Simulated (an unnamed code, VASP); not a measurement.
# AlRu: VASP beside the unnamed code

Wanted: the spread between two codes on one cell, functional and k mesh. The cell is taken from a series of runs on this material, whose earlier steps may have relaxed, scaled, displaced or heated it; both programs get it as it stands.

Program: the unnamed code. Level of theory: plane waves, with VASP 6.6.1 beside it; LDA. Results are calculated unless marked as measured.

### Step 1. The structure

The structure is tetragonal, space group P4/mmm (No. 123). The conventional cell has a = 2.983 Å, b = 2.983 Å, c = 2.926 Å, α = 90.00°, β = 90.00°, γ = 90.00°. Nearest to Al lie 8 Ru at 2.57 Å. Nearest to Ru lie 8 Al at 2.57 Å. Farther neighbours are not listed.

As a file:

```
Al Ru
1.0
     2.98317    0.00000    0.00000
     0.00000    2.98317    0.00000
     0.00000    0.00000    2.92610
Al Ru
1 1
Direct
  0.00000 0.00000 0.00000
  0.50000 0.50000 0.50000
```

### Step 2. VASP: zone-centre phonons, LDA

Second derivatives magnify differences that forces hide, and they need a tight electronic threshold.

Lines of VASP's logs that name or quote its potential files are left out.

INCAR reads:

```
SYSTEM = AlRu
PREC = Accurate
ENCUT = 500
EDIFF = 1E-08
NELM = 120
ISMEAR = 1
SIGMA = 0.2
LREAL = .FALSE.
ALGO = Normal
GGA = CA
NBANDS = 14
LASPH = .TRUE.
LORBIT = 11
LWAVE = .FALSE.
LCHARG = .FALSE.
ISIF = 2
IBRION = 8
GGA_COMPAT = .FALSE.
KPAR = 2
```

POSCAR reads:

```
AlRu
1.0
    2.9831747455      0.0000000000      0.0000000000
    0.0000000000      2.9831747455      0.0000000000
    0.0000000000      0.0000000000      2.9260960069
Al Ru
1 1
Direct
    0.0000000000      0.0000000000      0.0000000000
    0.5000000000      0.5000000000      0.5000000000
```

KPOINTS reads:

```
Automatic mesh
0
Gamma
16 16 16
0 0 0
```

The projector-augmented-wave data sets are Al and Ru_pv (LDA family, release 64).

Run with:

```sh
mpirun -np 2 vasp_std
```

Numbers of over 12 decimals in the logs are rounded to 6 here.

What it wrote:

```text
[banner, memory and clock lines left out]
running    2 mpi-ranks, on    1 nodes
 distrk:  each k-point on    1 cores,    2 groups
 distr:  one band on    1 cores,    1 groups

 POSCAR found type information on POSCAR AlRu
 POSCAR found :  2 types and       2 ions
 LDA part: xc-table for (Slater(with rela. corr.)+CA(PZ))
 , standard interpolation
 POSCAR, INCAR and KPOINTS ok, starting setup
 FFT: planning ... GRIDC
 FFT: planning ... GRID_SOFT
 FFT: planning ... GRID
 WAVECAR not read
 entering main loop
       N       E                     dE             d eps       ncg     rms          rms(c)
DAV:   1     0.110480576906E+03    0.11048E+03   -0.93106E+03 11772   0.110E+03
DAV:   2    -0.150041607741E+02   -0.12548E+03   -0.11991E+03 12654   0.315E+02
DAV:   3    -0.168594050240E+02   -0.18552E+01   -0.18458E+01 13746   0.405E+01
DAV:   4    -0.168738931713E+02   -0.14488E-01   -0.14485E-01 14744   0.360E+00
DAV:   5    -0.168741131709E+02   -0.22000E-03   -0.21997E-03 14404   0.363E-01    0.131E+01
DAV:   6    -0.162705679318E+02    0.60355E+00   -0.25863E+00 11886   0.185E+01    0.244E+00
DAV:   7    -0.161964729358E+02    0.74095E-01   -0.21100E-01 11988   0.545E+00    0.225E+00
DAV:   8    -0.161761971169E+02    0.20276E-01   -0.22419E-02 14136   0.116E+00    0.202E-01
DAV:   9    -0.161760306003E+02    0.16652E-03   -0.77309E-04 14228   0.165E-01    0.131E-01
DAV:  10    -0.161760116354E+02    0.18965E-04   -0.40299E-05 13764   0.753E-02    0.141E-02
DAV:  11    -0.161760105942E+02    0.10411E-05   -0.41318E-06 14722   0.246E-02    0.636E-03
DAV:  12    -0.161760105155E+02    0.78755E-07   -0.90569E-08 13810   0.307E-03    0.335E-04
DAV:  13    -0.161760105150E+02    0.49158E-09   -0.26268E-09 10648   0.483E-04
   1 F= -.16176011E+02 E0= -.16175550E+02  d E =-.138067E-02
 Linear response reoptimize wavefunctions to high precision
DAV:   1    -0.161760105150E+02   -0.29104E-10   -0.24359E-10 11078   0.152E-04
 Linear response DOF=           4
 Linear response progress:
  Degree of freedom:   1/  4
       N       E                     dE             d eps       ncg     rms          rms(c)
RMM:   1    -0.680921125481E-02   -0.68092E-02    0.45423E-03 37390   0.115E+00
RMM:   2    -0.626838890317E-02    0.54082E-03   -0.40110E-04 30493   0.151E-01    0.637E-02
RMM:   3    -0.619826862026E-02    0.70120E-04   -0.19091E-04 29958   0.846E-02    0.297E-02
RMM:   4    -0.626319979822E-02   -0.64931E-04   -0.95138E-05 31940   0.558E-02    0.728E-03
RMM:   5    -0.626529812431E-02   -0.20983E-05   -0.28100E-06 30615   0.157E-02    0.196E-03
RMM:   6    -0.626904102940E-02   -0.37429E-05   -0.28989E-07 34691   0.435E-03    0.762E-04
RMM:   7    -0.626737083454E-02    0.16702E-05   -0.27919E-08 33067   0.128E-03    0.106E-04
RMM:   8    -0.626748795390E-02   -0.11712E-06   -0.18837E-09 34633   0.326E-04    0.811E-05
RMM:   9    -0.626757701954E-02   -0.89066E-07   -0.23072E-09 37148   0.971E-05    0.168E-05
RMM:  10    -0.626758176402E-02   -0.47445E-08   -0.31206E-09 36464   0.431E-05    0.302E-06
 first order change of Fermi-energy   0.14647E-03
 force on displaced ion       1 direction 1 :  -8.152   0.000   0.000
 Linear response progress:
  Degree of freedom:   2/  4
       N       E                     dE             d eps       ncg     rms          rms(c)
RMM:   1    -0.639133191156E-02   -0.63913E-02    0.31324E-03 20806   0.108E+00
RMM:   2    -0.590714189948E-02    0.48419E-03   -0.36495E-04 16835   0.140E-01    0.604E-02
RMM:   3    -0.585191790421E-02    0.55224E-04   -0.15774E-04 16647   0.770E-02    0.288E-02
RMM:   4    -0.591391845254E-02   -0.62001E-04   -0.83104E-05 17718   0.525E-02    0.690E-03
RMM:   5    -0.591653759507E-02   -0.26191E-05   -0.23156E-06 16995   0.143E-02    0.176E-03
RMM:   6    -0.591932249415E-02   -0.27849E-05   -0.19416E-07 19423   0.373E-03    0.683E-04
RMM:   7    -0.591800247727E-02    0.13200E-05   -0.19995E-08 18187   0.109E-03    0.978E-05
RMM:   8    -0.591810607984E-02   -0.10360E-06   -0.37098E-09 19252   0.290E-04    0.701E-05
RMM:   9    -0.591819689959E-02   -0.90820E-07   -0.18326E-09 20412   0.890E-05    0.167E-05
RMM:  10    -0.591819805937E-02   -0.11598E-08   -0.25730E-09 20168   0.374E-05    0.254E-06
 first order change of Fermi-energy  -0.23588E-03
 force on displaced ion       1 direction 3 :   0.000   0.000  -7.924
 Linear response progress:
  Degree of freedom:   3/  4
       N       E                     dE             d eps       ncg     rms          rms(c)
RMM:   1    -0.533386237277E+00   -0.53339E+00    0.41935E+00 21417   0.642E+01
RMM:   2    -0.642712445664E+00   -0.10933E+00   -0.12019E-01 30287   0.307E+00    0.159E-01
RMM:   3    -0.642954015671E+00   -0.24157E-03   -0.21269E-03 35066   0.359E-01    0.896E-02
RMM:   4    -0.642527227280E+00    0.42679E-03   -0.21994E-04 35326   0.137E-01    0.205E-02
RMM:   5    -0.642453207615E+00    0.74020E-04   -0.17344E-05 37657   0.348E-02    0.102E-02
RMM:   6    -0.642395721089E+00    0.57487E-04   -0.17102E-06 38155   0.103E-02    0.718E-04
RMM:   7    -0.642397710416E+00   -0.19893E-05   -0.48085E-07 40052   0.236E-03    0.359E-04
RMM:   8    -0.642400465581E+00   -0.27552E-05   -0.25103E-07 40149   0.864E-04    0.119E-04
RMM:   9    -0.642401352697E+00   -0.88712E-06   -0.15449E-07 41271   0.456E-04    0.608E-05
RMM:  10    -0.642402405691E+00   -0.10530E-05   -0.10790E-07 41544   0.310E-04    0.773E-06
RMM:  11    -0.642402395009E+00    0.10682E-07   -0.78346E-08 45770   0.202E-04    0.393E-06
RMM:  12    -0.642402332899E+00    0.62110E-07   -0.49230E-08 44753   0.160E-04    0.164E-06
RMM:  13    -0.642402297076E+00    0.35822E-07   -0.53799E-08 45326   0.138E-04    0.808E-07
RMM:  14    -0.642402298985E+00   -0.19089E-08   -0.37263E-08 45195   0.126E-04    0.732E-07
 first order change of Fermi-energy   0.79149E-03
 force on displaced ion       2 direction 1 :  -8.150   0.000   0.000
 Linear response progress:
  Degree of freedom:   4/  4
       N       E                     dE             d eps       ncg     rms          rms(c)
RMM:   1    -0.530471264981E+00   -0.53047E+00    0.41214E+00 11984   0.640E+01
RMM:   2    -0.638744035049E+00   -0.10827E+00   -0.11859E-01 16848   0.304E+00    0.154E-01
RMM:   3    -0.638912159590E+00   -0.16812E-03   -0.21329E-03 19439   0.355E-01    0.864E-02
RMM:   4    -0.638419819161E+00    0.49234E-03   -0.21191E-04 19598   0.135E-01    0.205E-02
RMM:   5    -0.638349410946E+00    0.70408E-04   -0.16368E-05 20595   0.337E-02    0.935E-03
RMM:   6    -0.638303950201E+00    0.45461E-04   -0.16896E-06 21173   0.986E-03    0.867E-04
RMM:   7    -0.638305306030E+00   -0.13558E-05   -0.43820E-07 21808   0.228E-03    0.403E-04
RMM:   8    -0.638307191940E+00   -0.18859E-05   -0.22694E-07 22708   0.872E-04    0.157E-04
RMM:   9    -0.638307888273E+00   -0.69633E-06   -0.14874E-07 22251   0.478E-04    0.667E-05
RMM:  10    -0.638309113538E+00   -0.12253E-05   -0.10010E-07 23380   0.307E-04    0.709E-06
RMM:  11    -0.638309018910E+00    0.94628E-07   -0.67201E-08 25317   0.188E-04    0.366E-06
RMM:  12    -0.638308950229E+00    0.68681E-07   -0.47907E-08 24693   0.152E-04    0.113E-06
RMM:  13    -0.638308926786E+00    0.23443E-07   -0.36499E-08 24818   0.132E-04    0.890E-07
RMM:  14    -0.638308933727E+00   -0.69415E-08   -0.30919E-08 24265   0.121E-04    0.432E-07
 first order change of Fermi-energy   0.21767E-02
 force on displaced ion       2 direction 3 :   0.000   0.000  -7.934
 Linear response finished
```

From OUTCAR (step 2):

```text
ion  position               nearest neighbor table
   1  0.000  0.000  0.000-   2 2.57   2 2.57   2 2.57   2 2.57   2 2.57   2 2.57   2 2.57   2 2.57

  LATTYP: Found a simple tetragonal cell.
 ALAT       =     2.9831747455
 C/A-ratio  =     0.9808664448

 Subroutine GETGRP returns: Found 16 space group operations
 (whereof 16 operations were pure point group operations)

The static configuration has the point symmetry D_4h.

 Found    405 irreducible k-points:

   k-points           NKPTS =    405   k-points in BZ     NKDIM =    405   number of bands    NBANDS=     14

   dimension x,y,z NGX =    24 NGY =   24 NGZ =   24
   dimension x,y,z NGXF=    48 NGYF=   48 NGZF=   48

   ENCUT  =  500.0 eV  36.75 Ry    6.06 a.u.   5.44  5.44  5.33*2*pi/ulx,y,z

   NELECT =      17.0000    total number of electrons

 k-points in reciprocal lattice and weights: Automatic mesh
   0.00000000  0.00000000  0.00000000       0.000
   0.06250000  0.00000000  0.00000000       0.001
   0.12500000  0.00000000  0.00000000       0.001
   0.18750000  0.00000000  0.00000000       0.001
   0.25000000  0.00000000  0.00000000       0.001
   0.31250000  0.00000000  0.00000000       0.001
   0.37500000  0.00000000  0.00000000       0.001
   0.43750000  0.00000000  0.00000000       0.001
   0.50000000  0.00000000  0.00000000       0.000
[...]
0.50000000  0.43750000  0.50000000       0.001
   0.50000000  0.50000000  0.50000000       0.000

 average (electrostatic) potential at core
       1 -66.3874       2 -68.0502

  Total       -0.4749642     -0.4749642      0.0985225      0.0000000      0.0000000      0.0000000
  in kB      -29.2230445    -29.2230445      6.0617770      0.0000000      0.0000000      0.0000000
  external PRESSURE =     -17.4614373 kB  Pullay stress =       0.0000000 kB

  energy-cutoff  :      500.00
  volume of cell :       26.04
      direct lattice vectors                 reciprocal lattice vectors
     2.983174745  0.000000000  0.000000000     0.335213350  0.000000000  0.000000000
     0.000000000  2.983174745  0.000000000     0.000000000  0.335213350  0.000000000
     0.000000000  0.000000000  2.926096007     0.000000000  0.000000000  0.341752286

 POSITION                                       TOTAL-FORCE (eV/Angst)
 -----------------------------------------------------------------------------------
      0.00000      0.00000      0.00000         0.000000      0.000000      0.000000
      1.49159      1.49159      1.46305         0.000000      0.000000      0.000000
 -----------------------------------------------------------------------------------
    total drift:                                0.000000     -0.000000     -0.000000

 Eigenvectors and eigenvalues of the dynamical matrix
 ----------------------------------------------------

   1 f  =    9.672108 THz    60.771648 2PiTHz  322.626804 cm-1    40.000608 meV
             X         Y         Z           dx          dy          dz
      0.000000  0.000000  0.000000     0.000000   -0.888447    0.000000
      1.491587  1.491587  1.463048    -0.000000    0.458979   -0.000000

   2 f  =    9.672108 THz    60.771648 2PiTHz  322.626804 cm-1    40.000608 meV
             X         Y         Z           dx          dy          dz
      0.000000  0.000000  0.000000     0.888447    0.000000   -0.000000
      1.491587  1.491587  1.463048    -0.458979   -0.000000    0.000000

   3 f  =    9.537417 THz    59.925356 2PiTHz  318.133973 cm-1    39.443568 meV
             X         Y         Z           dx          dy          dz
      0.000000  0.000000  0.000000     0.000000    0.000000    0.888303
      1.491587  1.491587  1.463048     0.000000   -0.000000   -0.459258

   4 f/i=    0.000517 THz     0.003248 2PiTHz    0.017244 cm-1     0.002138 meV
             X         Y         Z           dx          dy          dz
      0.000000  0.000000  0.000000     0.083924   -0.451241   -0.000000
      1.491587  1.491587  1.463048     0.162451   -0.873469   -0.000000

   5 f/i=    0.000517 THz     0.003248 2PiTHz    0.017244 cm-1     0.002138 meV
             X         Y         Z           dx          dy          dz
      0.000000  0.000000  0.000000    -0.451241   -0.083924   -0.000000
      1.491587  1.491587  1.463048    -0.873469   -0.162451   -0.000000

   6 f/i=    0.002493 THz     0.015665 2PiTHz    0.083164 cm-1     0.010311 meV
             X         Y         Z           dx          dy          dz
      0.000000  0.000000  0.000000    -0.000000   -0.000000    0.459258
      1.491587  1.491587  1.463048    -0.000000   -0.000000    0.888303

 ELASTIC MODULI CONTR FROM IONIC RELAXATION (kBar)
 Direction    XX          YY          ZZ          XY          YZ          ZX
 --------------------------------------------------------------------------------
 XX           0.0000      0.0000      0.0000      0.0000      0.0000      0.0000
 YY           0.0000      0.0000      0.0000      0.0000      0.0000      0.0000
 ZZ           0.0000      0.0000      0.0000      0.0000      0.0000      0.0000
 XY           0.0000      0.0000      0.0000      0.0000      0.0000      0.0000
 YZ           0.0000      0.0000      0.0000      0.0000      0.0000      0.0000
 ZX           0.0000      0.0000      0.0000      0.0000      0.0000      0.0000
 --------------------------------------------------------------------------------
```

[end of part 1 of 2]

[Lines on the potential files, build, host, timing and source positions are cut from VASP's logs without a mark.]

[Logs are printed without paths, hosts, clocks, repeated set-up lines and the standing remarks that a program may print on its own settings, such as how far it seeks lower states.]

[Hosts, paths, dates, database ids (printed as entryN), source tags and the programs' standing remarks are cut or masked in the printed files.]

[VASP runs that did not converge can be left out without a line of their own.]
